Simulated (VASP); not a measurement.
# Ti3NbAl2 in VASP: a series of runs

The runs below take Ti3NbAl2 through single point, with PBEsol.

All numbers are computed with VASP 6.6.1; they aren't measurements. Logs are shortened: lines on timing, memory, paths and dates and some standing lists are left out, and cuts for length are marked.

**1. The cell of the first run**

It takes space group P-3m1 (No. 164, trigonal). The conventional cell has a = 4.585 Å, b = 4.585 Å, c = 5.468 Å, α = 90.00°, β = 90.00°, γ = 120.00°. Within 3.7 Å of Ti (site symmetry 3m) lie 5 Al at 2.66 to 2.76 Å and 3 Nb at 2.93 Å and 6 Ti at 3.04 to 3.64 Å. Ti (site symmetry -3m) has 2 Nb at 2.73 Å and 6 Al at 2.94 Å and 6 Ti at 3.04 Å within 3.6 Å. Within 3.5 Å of Al (site symmetry 3m) lie 8 Ti at 2.66 to 2.94 Å and 3 Nb at 3.02 Å. Nb (site symmetry -3m) has 8 Ti at 2.73 to 2.93 Å and 6 Al at 3.02 Å within 3.6 Å.

**2. Single point, PBEsol**

File INCAR:

```
SYSTEM = Ti3NbAl2
ALGO = Normal
EDIFF = 1E-7
ENCUT = 520
GGA = PS
ISIF = 2
ISMEAR = -1
LASPH = .TRUE.
LCHARG = .TRUE.
LELF = .TRUE.
LREAL = .FALSE.
LVHAR = .TRUE.
LWAVE = .FALSE.
NBANDS = 36
NELM = 60
PREC = Accurate
SIGMA = 0.15
```

File KPOINTS:

```
k-points
0
G
  7 7 5
  0 0 0
```

File POSCAR:

```
Ti3NbAl2
1.0
    4.5845400000      0.0000000000      0.0000000000
   -2.2922700000      3.9703300000      0.0000000000
    0.0000000000      0.0000000000      5.4675600000
Ti Al Nb
3 2 1
Direct
    0.3333333333      0.6666666667      0.7283000000
    0.6666666667      0.3333333333      0.2717000000
    0.0000000000      0.0000000000      0.0000000000
    0.3333333333      0.6666666667      0.2335100000
    0.6666666667      0.3333333333      0.7664900000
    0.0000000000      0.0000000000      0.5000000000
```

Potentials or basis: VASP PAW PBE potentials, release 64 (Ti_sv, Al, Nb_sv).

Run with:

```sh
$ cat potpaw_PBE.64/Ti_sv/POTCAR potpaw_PBE.64/Al/POTCAR potpaw_PBE.64/Nb_sv/POTCAR > POTCAR
$ mpirun -np 1 vasp_std > vasp.out
```

OUTCAR:

```text
SYSTEM = Ti3NbAl2
   EDIFF = 1E-7
   ENCUT = 520
   GGA = PS
   ISIF = 2
   ISMEAR = -1
   LASPH = .TRUE.
   LREAL = .FALSE.
   NELM = 60
   PREC = Accurate

 ion  position               nearest neighbor table
   1  0.333  0.667  0.728-   5 2.66   5 2.66   5 2.66   4 2.71   4 2.76   6 2.93   6 2.93   6 2.93

   2  0.667  0.333  0.272-   4 2.66   4 2.66   4 2.66   5 2.71   5 2.76   6 2.93   6 2.93   6 2.93

   3  0.000  0.000  0.000-   6 2.73   6 2.73   4 2.94   5 2.94   5 2.94   4 2.94   5 2.94   4 2.94

   4  0.333  0.667  0.234-   2 2.66   2 2.66   2 2.66   1 2.71   1 2.76   3 2.94   3 2.94   3 2.94
                             6 3.02   6 3.02   6 3.02
   5  0.667  0.333  0.766-   1 2.66   1 2.66   1 2.66   2 2.71   2 2.76   3 2.94   3 2.94   3 2.94
                             6 3.02   6 3.02   6 3.02
   6  0.000  0.000  0.500-   3 2.73   3 2.73   1 2.93   2 2.93   2 2.93   1 2.93   2 2.93   1 2.93
                             5 3.02   4 3.02   5 3.02   4 3.02   4 3.02   5 3.02

  LATTYP: Found a hexagonal cell.
 ALAT       =     4.5845400000
 C/A-ratio  =     1.1926082006

  Lattice vectors:

 A1 = (   4.5845400000,   0.0000000000,   0.0000000000)
 A2 = (  -2.2922700000,   3.9703300000,   0.0000000000)
 A3 = (   0.0000000000,   0.0000000000,   5.4675600000)

Analysis of symmetry for initial positions (statically):
=====================================================================
 Subroutine PRICEL returns:
 Original cell was already a primitive cell.

 Routine SETGRP: Setting up the symmetry group for a
 hexagonal supercell.

 Subroutine GETGRP returns: Found 12 space group operations
 (whereof 12 operations were pure point group operations)
 out of a pool of 24 trial point group operations.

The static configuration has the point symmetry D_3d.

Analysis of symmetry for dynamics (positions and initial velocities):
=====================================================================
 Subroutine PRICEL returns:
 Original cell was already a primitive cell.

 Routine SETGRP: Setting up the symmetry group for a
 hexagonal supercell.

 Subroutine GETGRP returns: Found 12 space group operations
 (whereof 12 operations were pure point group operations)
 out of a pool of 24 trial point group operations.

The dynamic configuration has the point symmetry D_3d.

 Subroutine INISYM returns: Found 12 space group operations
 (whereof 12 operations are pure point group operations),
 and found     1 'primitive' translations

----------------------------------------------------------------------------------------

                                     Primitive cell

  volume of cell :      99.5213

  direct lattice vectors                    reciprocal lattice vectors
     4.584540000  0.000000000  0.000000000     0.218124392  0.125934116  0.000000000
    -2.292270000  3.970330000  0.000000000     0.000000000  0.251868233  0.000000000
     0.000000000  0.000000000  5.467560000     0.000000000  0.000000000  0.182896941

  length of vectors
     4.584540000  4.584541641  5.467560000     0.251868323  0.251868233  0.182896941

  position of ions in fractional coordinates (direct lattice)
     0.333333333  0.666666667  0.728300000
     0.666666667  0.333333333  0.271700000
     0.000000000  0.000000000  0.000000000
     0.333333333  0.666666667  0.233510000
     0.666666667  0.333333333  0.766490000
     0.000000000  0.000000000  0.500000000

  ion indices of the primitive-cell ions
   primitive index   ion index
                 1           1
                 2           2
                 3           3
                 4           4
                 5           5
                 6           6

----------------------------------------------------------------------------------------

 KPOINTS: k-points

Automatic generation of k-mesh.
 Grid dimensions read from file:
 generate k-points for:    7    7    5

 Generating k-lattice:

  Cartesian coordinates                     Fractional coordinates (reciprocal lattice)
     0.031160627  0.017990588  0.000000000     0.142857143  0.000000000  0.000000000
     0.000000000  0.035981176  0.000000000     0.000000000  0.142857143  0.000000000
     0.000000000  0.000000000  0.036579388     0.000000000  0.000000000  0.200000000

  Length of vectors
     0.035981189  0.035981176  0.036579388

  Shift w.r.t. Gamma in fractional coordinates (k-lattice)
     0.000000000  0.000000000  0.000000000

 Subroutine IBZKPT returns following result:
 ===========================================

 Found     32 irreducible k-points:

 Following reciprocal coordinates:
            Coordinates               Weight
  0.000000  0.000000  0.000000      1.000000
  0.142857  0.000000  0.000000      6.000000
  0.285714 -0.000000  0.000000      6.000000
  0.428571  0.000000  0.000000      6.000000
  0.142857  0.142857  0.000000      6.000000
  0.285714  0.142857  0.000000     12.000000
[... 16 lines left out ...]
  0.000000  0.142857  0.400000      6.000000
  0.285714 -0.000000  0.400000      6.000000
 [... further k-points ...]
   k-points           NKPTS =     32   k-points in BZ     NKDIM =     32   number of bands    NBANDS=     36
   number of dos      NEDOS =    301   number of ions     NIONS =      6
   total plane-waves  NPLWV =  54432
   dimension x,y,z NGX =    36 NGY =   36 NGZ =   42
   dimension x,y,z NGXF=    72 NGYF=   72 NGZF=   84
   ions per type =               3   2   1
   NGX,Y,Z   is equivalent  to a cutoff of  13.05, 13.05, 12.77 a.u.
   NGXF,Y,Z  is equivalent  to a cutoff of  26.11, 26.11, 25.54 a.u.
 SYSTEM =  Ti3NbAl2
   PREC   = accura    normal or accurate (medium, high low for compatibility)
   ISTART =      0    job   : 0-new  1-cont  2-samecut
   ICHARG =      2    charge: 1-file 2-atom 10-const
   ISPIN  =      1    spin polarized calculation?
   LNONCOLLINEAR =      F non collinear calculations
   LSORBIT =      F    spin-orbit coupling
   LASPH  =      T    aspherical Exc in radial PAW
   ENCUT  =  520.0 eV  38.22 Ry    6.18 a.u.   8.52  8.52 10.17*2*pi/ulx,y,z
   NELM   =     60;   NELMIN=  2; NELMDL= -5     # of ELM steps
   EDIFF  = 0.1E-06   stopping-criterion for ELM
   LREAL  =      F    real-space projection
   EDIFFG = 0.1E-05   stopping-criterion for IOM
   NSW    =      0    number of steps for IOM
   IBRION =     -1    ionic relax: 0-MD 1-quasi-New 2-CG
   NFREE  =      0    steps in history (QN), initial steepest desc. (CG)
   ISIF   =      2    stress and relaxation
   ISYM   =      2    0-nonsym 1-usesym 2-fastsym
   POTIM  = 0.5000    time-step for ionic-motion
   TEBEG  =    0.0;   TEEND  =   0.0 temperature during run
   PSTRESS=    0.0 pullay stress
   NELECT =      55.0000    total number of electrons
   NUPDOWN=      -1.0000    fix difference up-down
   EMIN   =  10.00;   EMAX   =-10.00  energy-range for DOS
   EFERMI =   0.00;   METHOD = LEGACY
   ISMEAR =    -1;   SIGMA  =   0.15  broadening in eV -4-tet -1-fermi 0-gaus
   EFERMI_NEDOS =   21; number of points for ismear=-14 and -15
   IALGO  =     38    algorithm
   IMIX   =      4    mixing-type and parameters
     AMIX     =   0.40;   BMIX     =  1.00
     AMIX_MAG =   1.60;   BMIX_MAG =  1.00
  volume/ion in A,a.u.               =      16.59       111.93
  Fermi-wavevector in a.u.,A,eV,Ry     =   1.343457  2.538765 24.556836  1.804877
  Thomas-Fermi vector in A             =   2.471529
   LORBIT       =      0    0 simple, 1 ext, 2 COOP (PROOUT), +10 PAW based schemes
   GGA     = PS    functional components
   LHFCALC =     F    Hartree Fock is set to
   AEXX    =    0.0000 exact exchange contribution
   IVDW    =     0    specifies the selected vdW correction
   LEPSILON=     F    determine dielectric tensor
   LRPA    =     F    only Hartree local field effects (RPA)
 non-spin polarized calculation
  energy-cutoff  :      520.00
  volume of cell :       99.52
 maximum number of plane-waves:      2702
 NGX is ok and might be reduce to    36
   NGX = 17   NGY = 17   NGZ = 21

 number of electron      54.9999988 magnetization

 Free energy of the ion-electron system (eV)
  ---------------------------------------------------
  ext. energy  EPLUGINS =         0.00000000
  ---------------------------------------------------
  free energy    TOTEN  =       -46.27818098 eV

  energy without entropy =      -45.89268819  energy(sigma->0) =      -46.08543459

 E-fermi :   8.6458     XC(G=0): -11.5336

 val. band max:        8.6299808856   @ k =  -0.1429   0.4286   0.4000
 cond. band min:       8.6738744171   @ k =  -0.1429   0.4286   0.2000
 fundamental gap:      0.0438935315
 Fermi energy:         8.6458403615

 k-point     1 :       0.0000    0.0000    0.0000
  band No.  band energies     occupation
      1     -47.7102      2.00000
      2     -47.6783      2.00000
      3     -47.6534      2.00000
      4     -45.4835      2.00000
      5     -24.1412      2.00000
      6     -24.1411      2.00000
[... 28 lines left out ...]
     35      11.6580      0.00000
     36      11.6580      0.00000

 k-point     2 :       0.1429    0.0000    0.0000
  band No.  band energies     occupation
      1     -47.7075      2.00000
      2     -47.6785      2.00000
      3     -47.6557      2.00000
      4     -45.4837      2.00000
      5     -24.1635      2.00000
      6     -24.1482      2.00000
[... 28 lines left out ...]
     35      11.4629      0.00000
     36      11.5068      0.00000

 k-point     3 :       0.2857   -0.0000    0.0000
  band No.  band energies     occupation
      1     -47.7002      2.00000
      2     -47.6790      2.00000
      3     -47.6618      2.00000
      4     -45.4843      2.00000
      5     -24.1813      2.00000
      6     -24.1620      2.00000
[... 28 lines left out ...]
     35      11.1979      0.00000
     36      11.2563      0.00000
[... 742 lines left out ...]
 k-point    23 :       0.0000    0.1429    0.4000
  band No.  band energies     occupation
      1     -47.7037      2.00000
      2     -47.6826      2.00000
      3     -47.6543      2.00000
      4     -45.4856      2.00000
      5     -24.1546      2.00000
      6     -24.1434      2.00000
[... 28 lines left out ...]
     35      11.0842      0.00000
     36      11.1468      0.00000

 k-point    24 :       0.2857   -0.0000    0.4000
  band No.  band energies     occupation
      1     -47.6975      2.00000
      2     -47.6816      2.00000
      3     -47.6608      2.00000
      4     -45.4862      2.00000
      5     -24.1709      2.00000
      6     -24.1479      2.00000
[... 28 lines left out ...]
     35      10.7220      0.00000
     36      10.9579      0.00000

 [... further k-points ...]

------------------------ aborting loop because EDIFF is reached ----------------------------------------

  FORCE on cell =-STRESS in cart. coord.  units (eV):
  Direction    XX          YY          ZZ          XY          YZ          ZX
  --------------------------------------------------------------------------------------
  -------------------------------------------------------------------------------------
  Total       -1.7910355     -1.7910373     -1.5711740      0.0000000     -0.0000000      0.0000000
  in kB      -28.8335992    -28.8336268    -25.2940834      0.0000000     -0.0000000      0.0000000
  external PRESSURE =     -27.6537698 kB  Pullay stress =       0.0000000 kB

 VOLUME and BASIS-vectors are now :
 -----------------------------------------------------------------------------
  energy-cutoff  :      520.00
  volume of cell :       99.52
      direct lattice vectors                 reciprocal lattice vectors
     4.584540000  0.000000000  0.000000000     0.218124392  0.125934116  0.000000000
    -2.292270000  3.970330000  0.000000000     0.000000000  0.251868233  0.000000000
     0.000000000  0.000000000  5.467560000     0.000000000  0.000000000  0.182896941

 POSITION                                       TOTAL-FORCE (eV/Angst)
 -----------------------------------------------------------------------------------
     -0.00000      2.64689      3.98202        -0.000000      0.000000     -0.063598
      2.29227      1.32344      1.48554        -0.000000     -0.000000      0.063598
      0.00000      0.00000      0.00000         0.000000     -0.000000      0.000000
     -0.00000      2.64689      1.27673         0.000000     -0.000000      0.018354
      2.29227      1.32344      4.19083         0.000000     -0.000000     -0.018354
      0.00000      0.00000      2.73378         0.000000     -0.000000      0.000000
 -----------------------------------------------------------------------------------
    total drift:                               -0.000000      0.000000      0.000000

  FREE ENERGIE OF THE ION-ELECTRON SYSTEM (eV)
  ---------------------------------------------------
  free  energy   TOTEN  =       -46.2781809847 eV

  energy  without entropy=      -45.8926881872  energy(sigma->0) =      -46.08543459
```

It took 4.9 min on 1 thread of Intel Xeon 8259CL, shared host; peak memory 0.28 GiB.

What came out:

| Quantity | Value |
| --- | --- |
| Free energy | -46.2782 eV |
| Pressure | -2.8 GPa |
| Largest force | 0.064 eV/Å |
| Band gap on the k mesh | zero (an odd number of electrons rules out a gap without spin polarisation) |

Forces on the atoms (eV/Å):
```
Ti   0.000  0.000 -0.064
Ti   0.000  0.000  0.064
Ti   0.000  0.000  0.000
Al   0.000  0.000  0.018
Al   0.000  0.000 -0.018
Nb   0.000  0.000  0.000
```

Stress tensor (GPa, compression positive):
```
-2.88  0.00  0.00
 0.00 -2.88  0.00
 0.00  0.00 -2.53
```

Caveat: the PAW data sets were made with another functional, which shifts forces and pressure a little.

(Part 1 of 2 ends here.)

The gap in the log of VASP goes by the Fermi energy; the results here count the filled bands.